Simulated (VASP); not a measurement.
## Mg (Magnesium): electronic free energy of the static lattice less the lowest against volume, fitted and tested on a withheld row

System: Mg (Magnesium), 2 Mg in the cell, space group P6_3/mmc. From the study “Mg (Magnesium): structure and properties in VASP”.

Method: PBE with D3(BJ); plane waves and PAW (Mg) (VASP 6.6.1). Settings shared by all rows: PAW datasets (Mg), PAW release PBE 64, 10×10×5 k-mesh, ENCUT 400 eV, ISMEAR 1, SIGMA 0.2 eV. The k-sampling is coarse for a metal, so the Fermi level, pressures and the shape of the cell carry errors. Modes at Γ alone can't show that the crystal is stable at other wave vectors. All values are for a static lattice at zero temperature.

Each row is one run; the cell is scaled evenly and the fractional positions agree within 0.0002.

Computed values, one withheld:

| volume (Å³/atom) | electronic free energy of the static lattice less the lowest (meV/atom) |
| --- | --- |
| 20.422 | 10.79 |
| 20.856 | ? |
| 21.291 | 1.10 |
| 21.725 | 0.00 |
| 22.16 | 1.08 |
| 22.594 | 4.14 |
| 23.029 | 8.99 |

**Question.** Choose a law, fit it, and give the withheld electronic free energy of the static lattice less the lowest (volume = 20.856 Å³/atom).

**Law.** Energy against volume follows the Birch–Murnaghan form, which is a polynomial in the Eulerian strain: third order, a cubic in t = (V/21.725)^(−2/3) − 1. In symbols, E = c0 + c1 t + c2 t² + c3 t³, with electronic free energy of the static lattice less the lowest in meV/atom.

**Fit.** Least squares on 6 rows gives c0 = -3.7571e-4, c1 = -1.8983, c2 = 6136.93 and c3 = -61.8901.

| volume (Å³/atom) | t | computed | fit | computed − fit |
| --- | --- | --- | --- | --- |
| 20.422 | 0.042096 | 10.79 | 10.790 | 0.000 |
| 21.291 | 0.013544 | 1.10 | 1.099 | 0.001 |
| 21.725 | 0 | 0.00 | 0.000 | 0.000 |
| 22.16 | -0.01313 | 1.08 | 1.083 | -0.003 |
| 22.594 | -0.025808 | 4.14 | 4.137 | 0.003 |
| 23.029 | -0.038115 | 8.99 | 8.991 | -0.001 |

The slope vanishes at t = 1.55e-4, so the minimum lies at V = 21.725 × (1 + t)^(−3/2) = 21.72 Å³/atom. There B = V d²E/dV² = (4/9)(1 + t)² (d²E/dt²) / V = 40.3 GPa.

Shape and fractional positions are held, so this modulus can lie above that of a cell free to relax.

**Prediction.** At volume = 20.856 Å³/atom, t = 0.027588, so the law predicts 4.617 meV/atom. The computed value is 4.61 meV/atom, within one unit of its last digit of the prediction. The row lies between fitted rows, so this is an interpolation. The miss is of the size of the rounding of the printed values.

Measured cost of this study's runs, whether or not they are used above (VASP, SCF, PBE+D3(BJ), Mg, 2 atoms, k-mesh 10×10×5, cutoff 400 eV): 6 runs, 2 to 2.4 s each, on 2 MPI ranks of Intel Xeon 6975P-C (Granite Rapids), shared host.

[Hosts, paths, dates, database ids (printed as entryN), source tags and the programs' standing remarks are cut or masked in the printed files.]

[A measured line is paired with the nearest computed mode of its activity, which favours agreement.]

[In band tables of VASP the shares of atoms and orbitals are scaled to a sum of 1 inside the atoms' spheres.]
